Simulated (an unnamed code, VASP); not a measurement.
# SiS2 (Ibam): VASP beside the unnamed code, part 2 of 2

One calculation is typed for both programs; each brings its own data sets. How far apart do they land? The cell is taken from a series of runs on this material, whose earlier steps may have relaxed, scaled, displaced or heated it; both programs get it as it stands.

VASP 6.6.1 and the unnamed code.

So far: Set-up; VASP: relaxation of cell and atoms, r2SCAN.

### Step 3. The unnamed code: relaxation of cell and atoms, r2SCAN

Level of this step: the unnamed code beside VASP: Kohn-Sham DFT, plane waves, r2SCAN (unnamed code).

The unnamed code runs on its default PAW (the set named soft_2) files.

The same cell, functional, mesh and smearing now go to the unnamed code.

input.yaml

```yaml
crystal:
  lattice:
    - [-2.8746903, 4.9104523, 2.7743527]
    - [2.8746903, -4.9104523, 2.7743527]
    - [2.8746903, 4.9104523, -2.7743527]
  atoms:
    - { symbol: Si, position: [0.75, 0.75, 0.0] }
    - { symbol: Si, position: [0.25, 0.25, 0.0] }
    - { symbol: S, position: [0.88474514, 0.79856471, 0.68330985] }
    - { symbol: S, position: [0.11525486, 0.20143529, 0.31669015] }
    - { symbol: S, position: [0.61525486, 0.29856471, 0.91381957] }
    - { symbol: S, position: [0.38474514, 0.70143529, 0.08618043] }
basis:
  ecutwfc: 500
  xc_grid: 2
hamiltonian:
  xc: r2scan
kpoints:
  mp_grid: { grid: [7, 7, 7] }
scf:
  occupations: { method: fermi_dirac, width: 0.01 }
  max_iter: 150
output:
  forces: true
  stress: true
relax:
  f_tol: 0.01
  max_steps: 60
  cell: {}
checkpoint:
  write: "../r2scan.run"
  compress: false
  write_wavefunctions: false
  write_every: 100000
```

The run is started by

```sh
$ dft run input.yaml --threads 4 --pin off --max-ram 6594MiB --backend cpu --events-out ev --progress --plain --runs-dir out
```

Numbers of over 12 decimals in the logs are rounded to 6 here.

What it wrote:

```text
Engine: dft, aarch64-unknown-linux-gnu
Pseudopotentials: kind: paw
Pseudopotential: Si, paw, valence charge 4, recommended cutoff 500 eV (meta_gga), Si.paw
Pseudopotential: S, paw, valence charge 6, recommended cutoff 500 eV (meta_gga), S.paw
Functional definition: r2SCAN
  parameter k0 = 0.174
  parameter k1 = 0.065
  parameter a1 = 4.9479
  exchange = r2scan_x(k0 = k0, k1 = k1, a1 = a1)
  correlation = r2scan_c
Crystal: 6 atoms, lattice volume = 156.651 Å³
Basis set: ecut = 500 eV, 3997 PW (Γ), exchange–correlation on 96×96×96 points (8 copies of the dense FFT grid, shifted against one another)
Bands: 22, of which v1, the nominal top of the filled ones, is band 16 counted from 1 (15 counted from 0)
Symmetry: 8 space group operations
Space group: Ibam (ITA 72), of the structure as read, at distance tolerance 5.4e-5 Å
k-points: 64 of 343
Non-local potential: Si, projectors of the file, l = 0: 2, l = 1: 2, l = 2: 2
Non-local potential: S, projectors of the file, l = 0: 2, l = 1: 2, l = 2: 2
PAW form: soft (Blöchl's): semilocal exchange-correlation on the pseudo side does not see the compensation charge
PAW frozen core: Si, regenerated for the run's functional (the file was generated under x = pbe(κ = 0.804, μ = 0.219515), c = pbe(β = 0.066725))
PAW frozen core: S, regenerated for the run's functional (the file was generated under x = pbe(κ = 0.804, μ = 0.219515), c = pbe(β = 0.066725))
PAW one-centre angular grid: Si, 302 points (default); XC on 160 Gauss nodes
PAW one-centre angular grid: S, 302 points (default); XC on 160 Gauss nodes
Initial density: superposition of atomic densities (neutral atoms: chi_scale 0, normalization atom), corrected by the library's trained network
Initial wavefunctions: pseudopotential atomic-orbital guess
Functional: x = r2scan, c = r2scan; τ floored in thin density (d = 2e-4 eV/Å³)
SCF iter   1: F=—  HF=-4905.898293 eV  |F-HF|=—  |Δ(HF+E_count)|=         —  Δρ=4.45e-3  dr2=4.79e-2  dr2_τ=1.03e-1  ethr=1.77e-3  ⟨swp⟩=7.9  Hψ=9115  notcnv=0
preconditioner: auto → Resta (q_TF=auto, 2.094 Å⁻¹)  ε∞=3.4  [insulator: Δε(μ)=3.323 eV  Ē_g=10.916 eV  σ=0.010 eV  W_gap=1.00  n_scr=22 (ndim 8)  ℏωp=16.8 eV  f_vac=0.047  D(μ)=0.00/eV (n_scr^D=0)  ε∞_Penn≈3.4]
SCF iter   2: F=—  HF=-4905.955437 eV  |F-HF|=—  |Δ(HF+E_count)|=   5.71e-2  Δρ=2.77e-3  dr2=1.20e-2  dr2_τ=1.65e-4  ethr=1.50e-4  ⟨swp⟩=3.0  Hψ=3210  notcnv=0  defer=104
SCF iter   3: F=—  HF=-4905.951568 eV  |F-HF|=—  |Δ(HF+E_count)|=   3.87e-3  Δρ=3.84e-4  dr2=4.26e-4  dr2_τ=5.34e-5  ethr=3.76e-5  ⟨swp⟩=3.6  Hψ=2662  notcnv=0  defer=40
automatic band count: iteration 3 solves 21 bands in place of 22: the levels show a gap, and the empty bands left out lie too high to hold charge; the band table lists the bands solved (type scf.n_extra_bands for more)
SCF iter   4: F=—  HF=-4905.951537 eV  |F-HF|=—  |Δ(HF+E_count)|=   3.06e-5  Δρ=1.34e-4  dr2=2.55e-5  dr2_τ=5.54e-7  ethr=1.33e-6  ⟨swp⟩=2.0  Hψ=2259  notcnv=0  defer=40
SCF iter   5: F=—  HF=-4905.951562 eV  |F-HF|=—  |Δ(HF+E_count)|=   2.46e-5  Δρ=3.66e-5  dr2=3.74e-6  dr2_τ=2.55e-7  ethr=7.98e-8  ⟨swp⟩=2.4  Hψ=2211  notcnv=0  defer=40
SCF iter   6: F=—  HF=-4905.951563 eV  |F-HF|=—  |Δ(HF+E_count)|=   1.21e-6  Δρ=1.05e-5  dr2=2.36e-7  dr2_τ=4.05e-9  ethr=1.17e-8  ⟨swp⟩=2.1  Hψ=2070  notcnv=0  defer=40
SCF iter   7: F=-4905.951563 eV  HF=-4905.951563 eV  |F-HF|=3.29e-9  |Δ(HF+E_count)|=   1.89e-7  Δρ=1.24e-6  dr2=3.22e-9  dr2_τ=8.53e-11  ethr=3.13e-10  ⟨swp⟩=5.0  Hψ=5345  notcnv=0
SCF 1 converged in 7 iterations: F = -4905.951563 eV  dr2 = 3.22e-9
  greatest PAW one-centre occupation: 0.883 electrons in one spin orbital (limit 2), on the S atom at site 5 (counted from 0), in its partial waves of l = 0
relax step   1: F+E_penalty+E_count = -4905.95156345 eV  Δ(F+E_penalty+E_count) = +0.000e0 eV  max|allowed force component| = 3.518e-2 eV/Å  Δτ_max = 0.0000 Å  P = +0.207 GPa  Ω = 156.651 Å³  (7 SCF iters, dr2 threshold 1.00e-7 eV, accepted)
[...]
relax step   2: F+E_penalty+E_count = -4905.95232081 eV  Δ(F+E_penalty+E_count) = -7.574e-4 eV  max|allowed force component| = 4.338e-3 eV/Å  Δτ_max = 0.0025 Å  P = +0.066 GPa  Ω = 157.595 Å³  energy of the carried Pulay correction = -7.528e-5 eV  (5 SCF iters, dr2 threshold 1.92e-7 eV, accepted)
[...]
relax step   3: F+E_penalty+E_count = -4905.95254033 eV  Δ(F+E_penalty+E_count) = -2.195e-4 eV  max|allowed force component| = 6.363e-3 eV/Å  Δτ_max = 0.0059 Å  P = -0.002 GPa  Ω = 158.815 Å³  energy of the carried Pulay correction = -1.715e-4 eV  (5 SCF iters, dr2 threshold 2.34e-8 eV, accepted)
[...]
relax step   4: F+E_penalty+E_count = -4905.95272263 eV  Δ(F+E_penalty+E_count) = -1.823e-4 eV  max|allowed force component| = 6.367e-3 eV/Å  Δτ_max = 0.0000 Å  P = -0.002 GPa  Ω = 158.815 Å³  stress off target by 1.08e-2 GPa  SCF on the basis re-selected at this cell (its energy is not comparable with the rows above)  (5 SCF iters)
basis re-selected at this cell: Δ(F+E_penalty+E_count) = -1.823e-4 eV, ΔP = +0.000 GPa vs the last step (what re-selecting the basis moved, of the pressure what is left beyond the Pulay correction that the steps carried, after the strain that the cell walked since its last selection, with what the two solves' SCF thresholds leave and, on support functions, any second-order correction that the steps lacked; it is no m [...]
SCF converged after 5 iterations
Free energy (F): -4905.952723 eV
Harris-Foulkes:  -4905.952723 eV  (|F-HF|=3.64e-12)
Internal energy: -4905.952723 eV  (E = F + TS)
E sigma→0 (E₀):  -4905.952723 eV
Fermi energy:    3.647129 eV
--- Per-component energies (eV) ---
  E_band       = -118.309546
  E_kinetic    = 512.423427
  E_local      = -937.471656  (includes V_loc(G=0)·N_el)
  E_nonlocal   = 160.682291
  E_hartree    = 314.359926
  E_xc         = -470.713143
  E_vxc        = -480.616930  (∫ρ·V_xc dr)
  E_paw        = -3476.874627  (= ΣΔE_a)
  E_vpaw       = -25.390295  (= ΣTr[D̂ρ^β])
  E_aug_tail   = 0.000012  (compensation charges beyond the density's cutoff)
  E_vtau       = 23.343758  (kinetic-family band-sum trace: ∫τ·v_τ [+ j·A + Jᵃ·Aᵃ] dr)
  E_ewald      = -1007.767019
  E_core_change = -0.591933  (= ΣΔE_core)
  E_smearing   = -0.000000  (= −TS)
  E_closure    = -0.000000  (closes the sum)
  Σ components = -4905.952723   (vs F -4905.952723, Δ=0.00e0)
--- Forces (eV/Å), atoms counted from 1 ---
  atom   1  Si     0.00000000     0.00000000     0.00000000
  atom   2  Si     0.00000000     0.00000000     0.00000000
  atom   3  S      0.00636703     0.00204095     0.00000000
  atom   4  S     -0.00636703    -0.00204095     0.00000000
  atom   5  S      0.00636703    -0.00204095     0.00000000
  atom   6  S     -0.00636703     0.00204095     0.00000000
  max |Σ_I F_I| component: 3.47e-18 eV/Å
--- Stress (GPa, compression-positive) ---
       -0.010824       0.000000       0.000000
        0.000000       0.005011       0.000000
        0.000000       0.000000      -0.000262
  P = ⅓ Tr σ = -0.0020 GPa (-0.020 kbar)
--- Relaxed structure (3 steps of the walk, 3 accepted, 1 SCFs on fresh bases) ---
  F+E_penalty+E_count = -4905.95272263 eV   max|allowed force component| = 6.367e-3 eV/Å   (the final SCF, on the basis selected at the relaxed cell)
  cell:  # Å, volume = 158.8155 Å³
    - [-2.895346, 4.946407, 2.772314]
    - [2.895346, -4.946407, 2.772314]
    - [2.895346, 4.946407, -2.772314]
  atoms:
    - { symbol: Si, position: [0.750000, 0.750000, 1.9108195915586922e-19] }
    - { symbol: Si, position: [0.25, 0.25, 0] }
    - { symbol: S, position: [0.885292, 0.799702, 0.684994] }
    - { symbol: S, position: [0.114708, 0.200298, 0.315006] }
    - { symbol: S, position: [0.614708, 0.299702, 0.914411] }
    - { symbol: S, position: [0.385292, 0.700298, 0.085589] }
```

Wall time 22 s (4 threads of Arm Neoverse V1, shared host); peak memory 0.71 GiB.

### Step 4. Differences

Known differences besides the potentials themselves: VASP keeps PBE cores, the unnamed code makes them for the functional; VASP's second relaxation, with the basis of the relaxed cell, did not converge, so the first is compared; the cutoff is 500 eV in the unnamed code and 550 eV in VASP; the unnamed code adds a Pulay correction to the stress that steers its cell, VASP none. Total energies have different zeros and are not compared.

The two programs side by side:

```
                                         quantity  unnamed   VASP  difference
                                      volume (Å³)  158.82  158.42     +0.25 %
edge a after relaxation, in the typed setting (Å)   6.367   6.364     +0.04 %
```

### Step 5. Summary of results

| Quantity | Value |
| --- | --- |
| difference in volume (relaxation of cell and atoms, r2SCAN) | 0.25 % |

In words: The difference in volume is 0.25 % (relaxation of cell and atoms, r2SCAN), within the 1.2 % picked in this series as the mark of a large difference, as far as the stopping tolerances let one tell. VASP runs on this material, other cells and data sets included, that failed, so that no pair exists: relaxation of cell and atoms, r2SCAN (timeout). Such differences can come from data sets, numerical settings and the points named under the comparisons, not from the functional's error against experiment.

[Lines on the potential files, build, host, timing and source positions are cut from VASP's logs without a mark.]

[Logs are printed without paths, hosts, clocks, repeated set-up lines and the standing remarks that a program may print on its own settings, such as how far it seeks lower states.]

[Hosts, paths, dates, database ids (printed as entryN), source tags and the programs' standing remarks are cut or masked in the printed files.]

[VASP runs that did not converge can be left out without a line of their own.]
